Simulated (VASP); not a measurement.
# BaCuGe (P-6m2) in VASP: a series of runs

The runs below take BaCuGe through single point, with PBEsol.

Everything below comes from runs of VASP 6.6.1. Logs are shortened: lines on timing, memory, paths and dates and some standing lists are left out, and cuts for length are marked.

### Step 1. The cell of the first run

It takes space group P-6m2 (No. 187, hexagonal). Conventional cell: a = 4.248 Å, b = 4.248 Å, c = 5.062 Å, α = 90.00°, β = 90.00°, γ = 120.00°. Ba (site symmetry -6m2) has 6 Ge at 3.52 Å and 6 Cu at 3.52 Å and 6 Ba at 4.25 Å within 4.6 Å. Cu (site symmetry -6m2) has 3 Ge at 2.45 Å within 3.2 Å. Within 3.2 Å of Ge (site symmetry -6m2) lie 3 Cu at 2.45 Å.

### Step 2. Single point, PBEsol

Input file INCAR:

```
ALGO     = Normal         # electronic algorithm
EDIFF    = 1E-6           # SCF threshold, eV
ENCUT    = 520            # plane-wave cutoff, eV
GGA      = PS             # functional
ISIF     = 2              # what is computed and relaxed
ISMEAR   = -1             # smearing method
LASPH    = True           # aspherical terms in the spheres
LCHARG   = False          # write CHGCAR
LREAL    = False          # projectors in reciprocal space
LWAVE    = False          # write WAVECAR
NBANDS   = 24             # bands
NELM     = 100            # most SCF steps
PREC     = Accurate       # precision mode
SIGMA    = 0.1            # smearing width, eV
```

Input file KPOINTS:

```
k-points
0
Gamma
  8 8 6
```

Input file POSCAR:

```
BaCuGe
1.0
    4.2483876116      0.0000000000      0.0000000000
   -2.1241938058      3.6792129134      0.0000000000
    0.0000000000      0.0000000000      5.0622625816
Ba Cu Ge
1 1 1
Direct
    0.0000000000      0.0000000000      0.0000000000
    0.3333333333      0.6666666667      0.5000000000
    0.6666666667      0.3333333333      0.5000000000
```

Potentials or basis: VASP PAW PBE potentials, release 64 (Ba_sv, Cu, Ge_d).

Command:

```sh
$ cat potpaw_PBE.64/Ba_sv/POTCAR potpaw_PBE.64/Cu/POTCAR potpaw_PBE.64/Ge_d/POTCAR > POTCAR
$ mpirun -np 1 vasp_std > vasp.out
```

OUTCAR:

```text
EDIFF = 1E-6
   ENCUT = 520
   GGA = PS
   ISIF = 2
   ISMEAR = -1
   LASPH = True
   LREAL = False
   NELM = 100
   PREC = Accurate

 ion  position               nearest neighbor table
   1  0.000  0.000  0.000-   2 3.52   3 3.52   2 3.52   3 3.52   3 3.52   3 3.52   2 3.52   2 3.52
                             3 3.52   3 3.52   2 3.52   2 3.52
   2  0.333  0.667  0.500-   3 2.45   3 2.45   3 2.45   1 3.52   1 3.52   1 3.52   1 3.52   1 3.52
                             1 3.52
   3  0.667  0.333  0.500-   2 2.45   2 2.45   2 2.45   1 3.52   1 3.52   1 3.52   1 3.52   1 3.52
                             1 3.52

  LATTYP: Found a hexagonal cell.
 ALAT       =     4.2483876116
 C/A-ratio  =     1.1915726728

  Lattice vectors:

 A1 = (   4.2483876116,   0.0000000000,   0.0000000000)
 A2 = (  -2.1241938058,   3.6792129134,   0.0000000000)
 A3 = (   0.0000000000,   0.0000000000,   5.0622625816)

Analysis of symmetry for initial positions (statically):
=====================================================================
 Subroutine PRICEL returns:
 Original cell was already a primitive cell.

 Routine SETGRP: Setting up the symmetry group for a
 hexagonal supercell.

 Subroutine GETGRP returns: Found 12 space group operations
 (whereof 12 operations were pure point group operations)
 out of a pool of 24 trial point group operations.

The static configuration has the point symmetry D_3h.

Analysis of symmetry for dynamics (positions and initial velocities):
=====================================================================
 Subroutine PRICEL returns:
 Original cell was already a primitive cell.

 Routine SETGRP: Setting up the symmetry group for a
 hexagonal supercell.

 Subroutine GETGRP returns: Found 12 space group operations
 (whereof 12 operations were pure point group operations)
 out of a pool of 24 trial point group operations.

The dynamic configuration has the point symmetry D_3h.

 Subroutine INISYM returns: Found 12 space group operations
 (whereof 12 operations are pure point group operations),
 and found     1 'primitive' translations

----------------------------------------------------------------------------------------

                                     Primitive cell

  volume of cell :      79.1268

  direct lattice vectors                    reciprocal lattice vectors
     4.248387612  0.000000000  0.000000000     0.235383419  0.135898632  0.000000000
    -2.124193806  3.679212913  0.000000000     0.000000000  0.271797263  0.000000000
     0.000000000  0.000000000  5.062262582     0.000000000  0.000000000  0.197540128

  length of vectors
     4.248387612  4.248388752  5.062262582     0.271797336  0.271797263  0.197540128

  position of ions in fractional coordinates (direct lattice)
     0.000000000  0.000000000  0.000000000
     0.333333333  0.666666667  0.500000000
     0.666666667  0.333333333  0.500000000

  ion indices of the primitive-cell ions
   primitive index   ion index
                 1           1
                 2           2
                 3           3

----------------------------------------------------------------------------------------

 KPOINTS: k-points

Automatic generation of k-mesh.
 Grid dimensions read from file:
 generate k-points for:    8    8    6

 Generating k-lattice:

  Cartesian coordinates                     Fractional coordinates (reciprocal lattice)
     0.029422927  0.016987329  0.000000000     0.125000000  0.000000000  0.000000000
     0.000000000  0.033974658  0.000000000     0.000000000  0.125000000  0.000000000
     0.000000000  0.000000000  0.032923355     0.000000000  0.000000000  0.166666667

  Length of vectors
     0.033974667  0.033974658  0.032923355

  Shift w.r.t. Gamma in fractional coordinates (k-lattice)
     0.000000000  0.000000000  0.000000000

 Subroutine IBZKPT returns following result:
 ===========================================

 Found     40 irreducible k-points:

 Following reciprocal coordinates:
            Coordinates               Weight
  0.000000  0.000000  0.000000      1.000000
  0.125000 -0.000000  0.000000      6.000000
  0.250000 -0.000000  0.000000      6.000000
  0.375000  0.000000  0.000000      6.000000
  0.500000 -0.000000  0.000000      3.000000
  0.125000  0.125000  0.000000      6.000000
[... 16 lines left out ...]
  0.250000 -0.000000  0.333333     12.000000
  0.375000  0.000000  0.333333     12.000000
 [... further k-points ...]
   k-points           NKPTS =     40   k-points in BZ     NKDIM =     40   number of bands    NBANDS=     24
   number of dos      NEDOS =    301   number of ions     NIONS =      3
   total plane-waves  NPLWV =  40960
   dimension x,y,z NGX =    32 NGY =   32 NGZ =   40
   dimension x,y,z NGXF=    64 NGYF=   64 NGZF=   80
   ions per type =               1   1   1
   NGX,Y,Z   is equivalent  to a cutoff of  12.52, 12.52, 13.14 a.u.
   NGXF,Y,Z  is equivalent  to a cutoff of  25.04, 25.04, 26.27 a.u.
[... 63 lines left out ...]
 Fermi energy:         3.5138330655

 k-point     1 :       0.0000    0.0000    0.0000
  band No.  band energies     occupation
      1     -24.1156      2.00000
      2     -20.0626      2.00000
      3     -20.0626      2.00000
      4     -20.0369      2.00000
      5     -20.0351      2.00000
      6     -20.0351      2.00000
[... 16 lines left out ...]
     23       8.1775      0.00000
     24       8.1775      0.00000

 k-point     2 :       0.1250   -0.0000    0.0000
  band No.  band energies     occupation
      1     -24.1074      2.00000
      2     -20.0629      2.00000
      3     -20.0623      2.00000
      4     -20.0366      2.00000
      5     -20.0354      2.00000
      6     -20.0352      2.00000
[... 16 lines left out ...]
     23       8.0495      0.00000
     24       8.3009      0.00000

 k-point     3 :       0.2500   -0.0000    0.0000
  band No.  band energies     occupation
      1     -24.0875      2.00000
      2     -20.0635      2.00000
      3     -20.0615      2.00000
      4     -20.0359      2.00000
      5     -20.0358      2.00000
      6     -20.0354      2.00000
[... 16 lines left out ...]
     23       7.8624      0.00000
     24       7.9963      0.00000

 k-point     4 :       0.3750    0.0000    0.0000
  band No.  band energies     occupation
      1     -24.0674      2.00000
      2     -20.0641      2.00000
      3     -20.0607      2.00000
      4     -20.0364      2.00000
      5     -20.0355      2.00000
      6     -20.0351      2.00000
[... 16 lines left out ...]
     23       7.9730      0.00000
     24       8.8416      0.00000

 k-point     5 :       0.5000   -0.0000    0.0000
  band No.  band energies     occupation
      1     -24.0591      2.00000
      2     -20.0643      2.00000
      3     -20.0604      2.00000
      4     -20.0367      2.00000
      5     -20.0356      2.00000
      6     -20.0347      2.00000
[... 16 lines left out ...]
     23       8.8285      0.00000
     24       9.4726      0.00000

 k-point     6 :       0.1250    0.1250    0.0000
  band No.  band energies     occupation
      1     -24.0934      2.00000
      2     -20.0632      2.00000
      3     -20.0618      2.00000
      4     -20.0360      2.00000
      5     -20.0357      2.00000
      6     -20.0353      2.00000
[... 16 lines left out ...]
     23       8.2949      0.00000
     24       8.7427      0.00000
[... 379 lines left out ...]
 k-point    21 :       0.0000    0.0000    0.3333
  band No.  band energies     occupation
      1     -24.1122      2.00000
      2     -20.0626      2.00000
      3     -20.0626      2.00000
      4     -20.0368      2.00000
      5     -20.0353      2.00000
      6     -20.0353      2.00000
[... 16 lines left out ...]
     23       7.2793      0.00000
     24       7.2793      0.00000

 k-point    22 :       0.1250   -0.0000    0.3333
  band No.  band energies     occupation
      1     -24.1042      2.00000
      2     -20.0629      2.00000
      3     -20.0623      2.00000
      4     -20.0364      2.00000
      5     -20.0353      2.00000
      6     -20.0353      2.00000
[... 16 lines left out ...]
     23       8.0360      0.00000
     24       8.2870      0.00000

 k-point    23 :       0.2500   -0.0000    0.3333
  band No.  band energies     occupation
      1     -24.0847      2.00000
      2     -20.0636      2.00000
      3     -20.0615      2.00000
      4     -20.0357      2.00000
      5     -20.0355      2.00000
      6     -20.0354      2.00000
[... 16 lines left out ...]
     23       9.0304      0.00000
     24       9.0721      0.00000

 k-point    24 :       0.3750    0.0000    0.3333
  band No.  band energies     occupation
      1     -24.0651      2.00000
      2     -20.0642      2.00000
      3     -20.0607      2.00000
      4     -20.0357      2.00000
      5     -20.0357      2.00000
      6     -20.0348      2.00000
[... 16 lines left out ...]
     23       8.9670      0.00000
     24       9.5088      0.00000

 [... further k-points ...]

------------------------ aborting loop because EDIFF is reached ----------------------------------------

  FORCE on cell =-STRESS in cart. coord.  units (eV):
  Direction    XX          YY          ZZ          XY          YZ          ZX
  --------------------------------------------------------------------------------------
  -------------------------------------------------------------------------------------
  Total       -0.8913170     -0.8913176     -1.2205691      0.0000000      0.0000000     -0.0000000
  in kB      -18.0475821    -18.0475950    -24.7143530      0.0000000      0.0000000     -0.0000000
  external PRESSURE =     -20.2698434 kB  Pullay stress =       0.0000000 kB

 VOLUME and BASIS-vectors are now :
 -----------------------------------------------------------------------------
  energy-cutoff  :      520.00
  volume of cell :       79.13
      direct lattice vectors                 reciprocal lattice vectors
     4.248387612  0.000000000  0.000000000     0.235383419  0.135898632  0.000000000
    -2.124193806  3.679212913  0.000000000     0.000000000  0.271797263  0.000000000
     0.000000000  0.000000000  5.062262582     0.000000000  0.000000000  0.197540128

 POSITION                                       TOTAL-FORCE (eV/Angst)
 -----------------------------------------------------------------------------------
      0.00000      0.00000      0.00000         0.000000      0.000000      0.000000
     -0.00000      2.45281      2.53113        -0.000000     -0.000000      0.000000
      2.12419      1.22640      2.53113         0.000000      0.000000      0.000000
 -----------------------------------------------------------------------------------
    total drift:                               -0.000000      0.000008      0.000000

  FREE ENERGIE OF THE ION-ELECTRON SYSTEM (eV)
  ---------------------------------------------------
  free  energy   TOTEN  =       -12.4442668370 eV

  energy  without entropy=      -12.3869053316  energy(sigma->0) =      -12.41558608
```

It took 78 s on 1 thread of Intel Xeon Platinum 8375C at 2.90GHz (Ice Lake), shared host; peak memory 0.24 GiB.

What came out:

| Item | Value |
| --- | --- |
| Free energy | -12.4443 eV |
| Pressure | -2.0 GPa |
| Band gap on the k mesh | zero (an odd number of electrons rules out a gap without spin polarisation) |

Stress tensor (GPa, compression positive):
```
-1.80  0.00  0.00
 0.00 -1.80  0.00
 0.00  0.00 -2.47
```

Caveat: the PAW data sets were made with another functional, which shifts forces and pressure a little; spin-orbit coupling is left out, which moves the levels of the heavy elements.

### Step 3. Single point, PBEsol

This run uses another cell than the first one, of 27.16 Å³/atom.

Input file INCAR:

```
SYSTEM = BaCuGe
  ALGO = Normal
  EDIFF = 1E-6
  ENCUT = 520
  GGA = PS
  ISIF = 2
  ISMEAR = -1
  LASPH = .TRUE.
  LCHARG = .FALSE.
  LREAL = .FALSE.
  LWAVE = .FALSE.
  NBANDS = 24
  NELM = 80
  PREC = Accurate
  SIGMA = 0.1
```

Input file KPOINTS:

```
k-points
0
G
  8 8 6
  0 0 0
```

Input file POSCAR:

```
BaCuGe
1.0
    4.2900411268      0.0000000000      0.0000000000
   -2.1450205634      3.7152859286      0.0000000000
    0.0000000000      0.0000000000      5.1118957720
Ba Cu Ge
1 1 1
Direct
    0.0000000000      0.0000000000      0.0000000000
    0.3333333333      0.6666666667      0.5000000000
    0.6666666667      0.3333333333      0.5000000000
```

Potentials or basis: VASP PAW PBE potentials, release 64 (Ba_sv, Cu, Ge_d).

Command:

```sh
$ cat potpaw_PBE.64/Ba_sv/POTCAR potpaw_PBE.64/Cu/POTCAR potpaw_PBE.64/Ge_d/POTCAR > POTCAR
$ mpirun -np 1 vasp_std > vasp.out
```

Run time: 77 s. Hardware: 1 thread of Intel Xeon Platinum 8375C at 2.90GHz (Ice Lake), shared host; peak memory 0.25 GiB.

It converged, with:

* Free energy: -12.4057 eV
* Pressure: -3.2 GPa
* Band gap on the k mesh: zero (an odd number of electrons rules out a gap without spin polarisation)

Stress tensor (GPa, compression positive):
```
-3.06  0.00  0.00
 0.00 -3.06  0.00
 0.00  0.00 -3.52
```

Levels at points of the mesh, in eV from the Fermi level:
```csv
k point,band 15,band 16,band 17,band 18,band 19,band 20,band 21,band 22
"(0.00, 0.00, 0.00)",-2.57,-0.26,0.47,1.01,1.01,2.20,4.38,4.38
"(0.50, 0.00, 0.00)",-2.62,-2.53,-0.51,0.12,0.80,3.21,3.68,3.90
"(0.00, 0.00, 0.50)",-2.59,-2.48,1.83,1.83,2.61,2.79,2.79,3.16
"(0.50, 0.00, 0.50)",-2.56,-2.50,-0.61,-0.54,0.79,3.40,4.22,5.26
```

Caveat: the cell stands under tension; the PAW data sets were made with another functional, which shifts forces and pressure a little; spin-orbit coupling is left out, which moves the levels of the heavy elements.

### Step 4. Single point, PBEsol

This run uses another cell than the first one, of 27.94 Å³/atom.

Input file INCAR:

```
SYSTEM = BaCuGe
PREC     = Accurate       ! precision mode
ENCUT    = 520            ! plane-wave cutoff, eV
EDIFF    = 1E-6           ! SCF threshold, eV
ISMEAR   = -1             ! smearing method
SIGMA    = 0.1            ! smearing width, eV
LREAL    = .FALSE.        ! projectors in reciprocal space
LASPH    = .TRUE.         ! aspherical terms in the spheres
NELM     = 60             ! most SCF steps
ALGO     = Normal         ! electronic algorithm
ISIF     = 2              ! what is computed and relaxed
LWAVE    = .FALSE.        ! write WAVECAR
LCHARG   = .TRUE.         ! write CHGCAR
GGA      = PS             ! functional
LELF     = .TRUE.         ! ELF
LVHAR    = .TRUE.       
NBANDS   = 24             ! bands
```

Input file KPOINTS:

```
Automatic mesh
0
G
  8 8 6
  0 0 0
```

Input file POSCAR:

```
BaCuGe
1.0
    4.3309011205      0.0000000000      0.0000000000
   -2.1654505602      3.7506717338      0.0000000000
    0.0000000000      0.0000000000      5.1605834239
Ba Cu Ge
1 1 1
Direct
    0.0000000000      0.0000000000      0.0000000000
    0.3333333333      0.6666666667      0.5000000000
    0.6666666667      0.3333333333      0.5000000000
```

Command:

```sh
$ cat potpaw_PBE.64/Ba_sv/POTCAR potpaw_PBE.64/Cu/POTCAR potpaw_PBE.64/Ge_d/POTCAR > POTCAR
$ mpirun -np 1 vasp_std > vasp.out
```

Run time: 78 s. Hardware: 1 thread of Intel Xeon Platinum 8375C at 2.90GHz (Ice Lake), shared host; peak memory 0.25 GiB.

The run converged. Its results:

| Item | Value |
| --- | --- |
| Free energy | -12.3512 eV |
| Pressure | -4.2 GPa |
| Band gap on the k mesh | zero (an odd number of electrons rules out a gap without spin polarisation) |

Stress tensor (GPa, compression positive):
```
-4.11  0.00  0.00
 0.00 -4.11  0.00
 0.00  0.00 -4.41
```

Levels at points of the mesh, in eV from the Fermi level:
```csv
k point,band 14,band 15,band 16,band 17,band 18,band 19,band 20,band 21,band 22,band 23
"(0.00, 0.00, 0.00)",-2.51,-2.51,-0.28,0.46,1.00,1.00,2.07,4.28,4.28,4.49
"(0.50, 0.00, 0.00)",-2.56,-2.56,-2.48,-0.48,0.11,0.82,3.16,3.54,3.84,5.03
"(0.00, 0.00, 0.50)",-2.52,-2.52,-2.43,1.78,1.78,2.58,2.75,2.75,2.98,3.26
"(0.50, 0.00, 0.50)",-2.50,-2.50,-2.44,-0.58,-0.52,0.75,3.30,4.14,5.14,5.81
```

Caveat: the cell stands under tension; the PAW data sets were made with another functional, which shifts forces and pressure a little; spin-orbit coupling is left out, which moves the levels of the heavy elements.

### Step 5. The runs side by side

```csv
cell,gap on the mesh (eV),pressure (GPa)
"a = 4.248, b = 4.248, c = 5.062 Å, angles 90.0, 90.0, 120.0°, 3 atoms",none,-2.0
"a = 4.290, b = 4.290, c = 5.112 Å, angles 90.0, 90.0, 120.0°, 3 atoms",none,-3.2
"a = 4.331, b = 4.331, c = 5.161 Å, angles 90.0, 90.0, 120.0°, 3 atoms",none,-4.2
```

Alike in all rows: task single point; level PBEsol; potentials or basis VASP PAW PBE potentials, release 64 (Ba_sv, Cu, Ge_d); no spin polarisation; k mesh 8 × 8 × 6; cutoff (eV) 520; smearing fermi-dirac 0.1 eV.

Caveats: the PAW data sets were made with another functional, which shifts forces and pressure a little; spin-orbit coupling is left out, which moves the levels of the heavy elements; the cell stands under tension (at least some runs).

Total energies depend on the potentials used, so only differences within one code and one set of settings carry meaning.
